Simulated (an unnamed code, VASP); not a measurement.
# Cross-check of RbBr between VASP and the unnamed code, part 2 of 2

Wanted: the spread between two codes on one cell, functional and k mesh. The cell is taken from a series of runs on this material, whose earlier steps may have relaxed, scaled, displaced or heated it; both programs get it as it stands.

VASP 6.6.1 and the unnamed code.

So far: Set-up; VASP: dielectric response, LDA.

**3. The unnamed code: dielectric response, LDA**

Level of this step: the unnamed code beside VASP: Kohn-Sham DFT, plane waves, LDA (unnamed code).

The unnamed code runs on its default PAW (the set named soft_2) files.

The same cell, functional (in two slightly different forms) and mesh now go to the unnamed code, which takes its cutoff from its data sets.

The input, input.yaml:

```yaml
crystal:
  lattice:
    - [0.0, 3.427, 3.427]
    - [3.427, 0.0, 3.427]
    - [3.427, 3.427, 0.0]
  atoms:
    - { symbol: Rb, position: [0.0, 0.0, 0.0] }
    - { symbol: Br, position: [0.5, 0.5, 0.5] }
kpoints:
  mp_grid: { grid: [6, 6, 6] }
scf:
  occupations: { method: fixed }
hamiltonian:
  xc: lda
  pseudopotentials: { kind: paw }
dielectric: {}
```

On the command line:

```bash
> dft run input.yaml --threads 2 --pin off --max-ram 5120MiB --backend cpu --events-out ev --progress --plain --runs-dir out
```

Numbers of over 12 decimals in the logs are rounded to 6 here.

The program printed:

```text
Engine: dft, aarch64-unknown-linux-gnu
Pseudopotentials: kind: paw
Pseudopotential: Rb, paw, valence charge 9, recommended cutoff 420 eV (normal), Rb.paw
Pseudopotential: Br, paw, valence charge 7, recommended cutoff 420 eV (normal), Br.paw
Functional definition: SPW92
  exchange = slater_x
  correlation = pw_c
Crystal: 2 atoms, lattice volume = 80.496 Å³
Basis set: ecut = 420 eV, 1591 PW (Γ), exchange–correlation on 72×72×72 points (8 copies of the dense FFT grid, shifted against one another)
Bands: 12, of which v1, the nominal top of the filled ones, is band 8 counted from 1 (7 counted from 0)
Symmetry: 48 space group operations
k-points: 30 of 216 (irreducible under 8 space group operations, time reversal used)
Non-local potential: Rb, projectors of the file, l = 0: 3, l = 1: 2, l = 2: 2
Non-local potential: Br, projectors of the file, l = 0: 2, l = 1: 2, l = 2: 2
PAW form: soft (Blöchl's): semilocal exchange-correlation on the pseudo side does not see the compensation charge
PAW frozen core: Rb, regenerated for the run's functional, and the local potential with it (the file was generated under x = pbe(κ = 0.804, μ = 0.219515), c = pbe(β = 0.066725))
PAW frozen core: Br, regenerated for the run's functional, and the local potential with it (the file was generated under x = pbe(κ = 0.804, μ = 0.219515), c = pbe(β = 0.066725))
PAW one-centre angular grid: Rb, 110 points (default); XC on 64 Gauss nodes
PAW one-centre angular grid: Br, 110 points (default); XC on 64 Gauss nodes
Initial density: superposition of atomic densities (neutral atoms: chi_scale 0, normalization atom), corrected by the library's trained network
Initial wavefunctions: pseudopotential atomic-orbital guess
Functional: x = slater, c = lda
SCF iter   1: F=—  HF=-5868.102071 eV  |F-HF|=—  |Δ(HF+E_count)|=         —  Δρ=3.99e-3  dr2=9.14e-3  ethr=1.77e-3  ⟨swp⟩=6.0  Hψ=2085  notcnv=0  defer=54
preconditioner: auto → none  [insulator: Δε(μ)=3.902 eV  Ē_g=13.044 eV  n_scr=14 (ndim 8)  ℏωp=15.5 eV  f_vac=0.082  ε∞_Penn≈2.4]
SCF iter   2: F=—  HF=-5868.100442 eV  |F-HF|=—  |Δ(HF+E_count)|=   1.63e-3  Δρ=1.95e-3  dr2=1.55e-3  ethr=5.71e-5  ⟨swp⟩=2.1  Hψ=696  notcnv=0  defer=59
SCF iter   3: F=—  HF=-5868.100202 eV  |F-HF|=—  |Δ(HF+E_count)|=   2.40e-4  Δρ=4.10e-4  dr2=2.12e-4  ethr=9.66e-6  ⟨swp⟩=2.8  Hψ=606  notcnv=0  defer=58
SCF iter   4: F=—  HF=-5868.100144 eV  |F-HF|=—  |Δ(HF+E_count)|=   5.86e-5  Δρ=3.21e-5  dr2=3.08e-7  ethr=1.32e-6  ⟨swp⟩=2.0  Hψ=463  notcnv=0  defer=55
SCF iter   5: F=—  HF=-5868.100143 eV  |F-HF|=—  |Δ(HF+E_count)|=   1.09e-6  Δρ=1.03e-5  dr2=2.07e-8  ethr=1.92e-9  ⟨swp⟩=2.4  Hψ=632  notcnv=0  defer=30
SCF iter   6: F=—  HF=-5868.100143 eV  |F-HF|=—  |Δ(HF+E_count)|=   2.79e-9  Δρ=1.01e-6  dr2=5.00e-10  ethr=1.29e-10  ⟨swp⟩=2.1  Hψ=543  notcnv=0  defer=30
SCF iter   7: F=-5868.100143 eV  HF=-5868.100143 eV  |F-HF|=1.09e-11  |Δ(HF+E_count)|=  2.06e-10  Δρ=1.77e-7  dr2=1.27e-11  ethr=1.00e-12  ⟨swp⟩=6.0  Hψ=1675  notcnv=0
SCF 1 converged in 7 iterations: F = -5868.100143 eV  dr2 = 1.27e-11
  greatest PAW one-centre occupation: 0.973 electrons in one spin orbital (limit 2), on the Rb atom at site 0 (counted from 0), in its partial waves of l = 0
NSCF: frozen V_eff on 2 k-points
DFPT response loops at Γ: preconditioner auto → none (the input reference at scf.mixing.eps_inf says where Resta's filter doesn't serve); β = 0.50; Broyden in place of MSR1
── the response to a field inside a basis, on 6×6×6 k-points: an SCF that follows is theirs, and a resumed run solves both again ──
Bands: 9, of which v1, the nominal top of the filled ones, is band 8 counted from 1 (7 counted from 0)
k-points: 28 of 216 (irreducible under 12 space group operations)
Initial density: handed on by an earlier stage of this run
Initial wavefunctions: pseudopotential atomic-orbital guess (no wavefunctions were taken with the density)
Eigensolver: Dense (28 Hₖ)
SCF iter   1: F=—  HF=-5868.099523 eV  |F-HF|=—  |Δ(HF+E_count)|=         —  Δρ=3.39e-5  dr2=1.34e-7  ethr=1.00e-1
preconditioner: auto → none  [insulator: Δε(μ)=4.160 eV  Ē_g=11.569 eV  n_scr=14 (ndim 8)  ℏωp=15.5 eV  f_vac=0.057  ε∞_Penn≈2.8]
SCF iter   2: F=-5868.099523 eV  HF=-5868.099523 eV  |F-HF|=8.48e-8  |Δ(HF+E_count)|=   2.45e-7  Δρ=1.68e-5  dr2=3.13e-8  ethr=8.40e-10
SCF 1 converged in 2 iterations: F = -5868.099523 eV  dr2 = 3.13e-8
DFPT response loops at Γ: mixed as the last ones told, above
SCF converged after 7 iterations
Free energy (F): -5868.100143 eV
Harris-Foulkes:  -5868.100143 eV  (|F-HF|=1.09e-11)
Internal energy: -5868.100143 eV  (E = F + TS)
E sigma→0 (E₀):  -5868.100143 eV
Fermi energy:    0.927658 eV
--- Per-component energies (eV) ---
  E_band       = -111.614133
  E_kinetic    = 327.390088
  E_local      = -805.015456  (includes V_loc(G=0)·N_el)
  E_nonlocal   = 249.048121
  E_hartree    = 205.482281
  E_xc         = -390.908180
  E_vxc        = -242.029881  (∫ρ·V_xc dr)
  E_paw        = -4684.235317  (= ΣΔE_a)
  E_vpaw       = -51.971548  (= ΣTr[D̂ρ^β])
  E_aug_tail   = -0.000001  (compensation charges beyond the density's cutoff)
  E_ewald      = -770.339449
  E_core_change = 0.477770  (= ΣΔE_core)
  E_smearing   = -0.000000  (= −TS)
  E_closure    = 0.000000  (closes the sum)
  Σ components = -5868.100143   (vs F -5868.100143, Δ=0.00e0)
--- Band table (eV; the first three rows and the last of 30) ---
  k-point 0: bands = [... 4 lower, -7.4939, 0.9277, 0.9277, 0.9277, 4.8773, 7.9691, 7.9691, 7.9691]
  k-point 1: bands = [... 4 lower, -7.4840, 0.5949, 0.8281, 0.8281, 5.5433, 7.8069, 8.2999, 8.2999]
  k-point 2: bands = [... 4 lower, -7.4644, 0.0837, 0.6427, 0.6427, 6.8150, 7.9354, 9.2207, 9.2207]
  k-point 29: bands = [... 4 lower, -7.5017, 0.4875, 0.4917, 0.6497, 6.9434, 8.4790, 8.6037, 9.6358]
--- Dielectric response (ions clamped): 3 representative field directions + reference, inside a basis on a mesh of 216 k-points (Σ response iterations 12) ---
  ε∞ (high-frequency dielectric tensor):
        2.617729     0.000000     0.000000
        0.000000     2.617729    -0.000000
        0.000000    -0.000000     2.617729
  Born effective charges Z* (e; rows j = field, columns β = displacement):
    site 0:
         1.15247   -0.00000    0.00000
         0.00000    1.15247    0.00000
        -0.00000   -0.00000    1.15247
    site 1:
        -1.15247    0.00000   -0.00000
        -0.00000   -1.15247   -0.00000
         0.00000    0.00000   -1.15247
  Z* charge neutrality: 1.046e-3 e pre-enforcement
  solved inside a basis spanned on kpoints, on 6×6×6 k-points, its susceptibility summed on 10×10×10: ε∞ is read to err by 5.3e-3, Z* by 1.0e-2 e (field_mesh: kpoints solves on kpoints); Z* is corrected for what the basis lacks
```

It took 12 s on 2 threads of Arm Neoverse V2, shared host.

Reading the cycles: dr2 is the Hartree energy of the density residual (eV), the measure of convergence; HF is the Harris–Foulkes estimate of the energy, which meets the free energy F at convergence.

**4. Differences**

Known differences besides the potentials themselves: the two LDA forms differ slightly; fixed occupations in the unnamed code, narrow Gaussian smearing in VASP; VASP's response is taken on the typed mesh, the unnamed code refines its own for the field response alone; the cutoff is 420 eV in the unnamed code and 400 eV in VASP; VASP's log shows a relativistic correction to its local exchange, the unnamed code's none. Total energies have different zeros and are not compared.

The two programs side by side:

| quantity | unnamed code | VASP | difference |
| --- | --- | --- | --- |
| ε∞ xx | 2.62 | 2.62 | -0.06 % |
| ε∞ yy | 2.62 | 2.62 | -0.06 % |
| ε∞ zz | 2.62 | 2.62 | -0.06 % |

**5. Summary of results**

| Property | Result |
| --- | --- |
| difference in ε∞ xx (dielectric response, LDA) | -0.057 % |

The difference in ε∞ xx is -0.057 % (dielectric response, LDA), within the 5 % picked in this series as the mark of a large difference. Such differences can come from data sets, numerical settings and the points named under the comparisons, not from the functional's error against experiment.

[Lines on the potential files, build, host, timing and source positions are cut from VASP's logs without a mark.]

[Logs are printed without paths, hosts, clocks, repeated set-up lines and the standing remarks that a program may print on its own settings, such as how far it seeks lower states.]

[Hosts, paths, dates, database ids (printed as entryN), source tags and the programs' standing remarks are cut or masked in the printed files.]

[VASP runs that did not converge can be left out without a line of their own.]
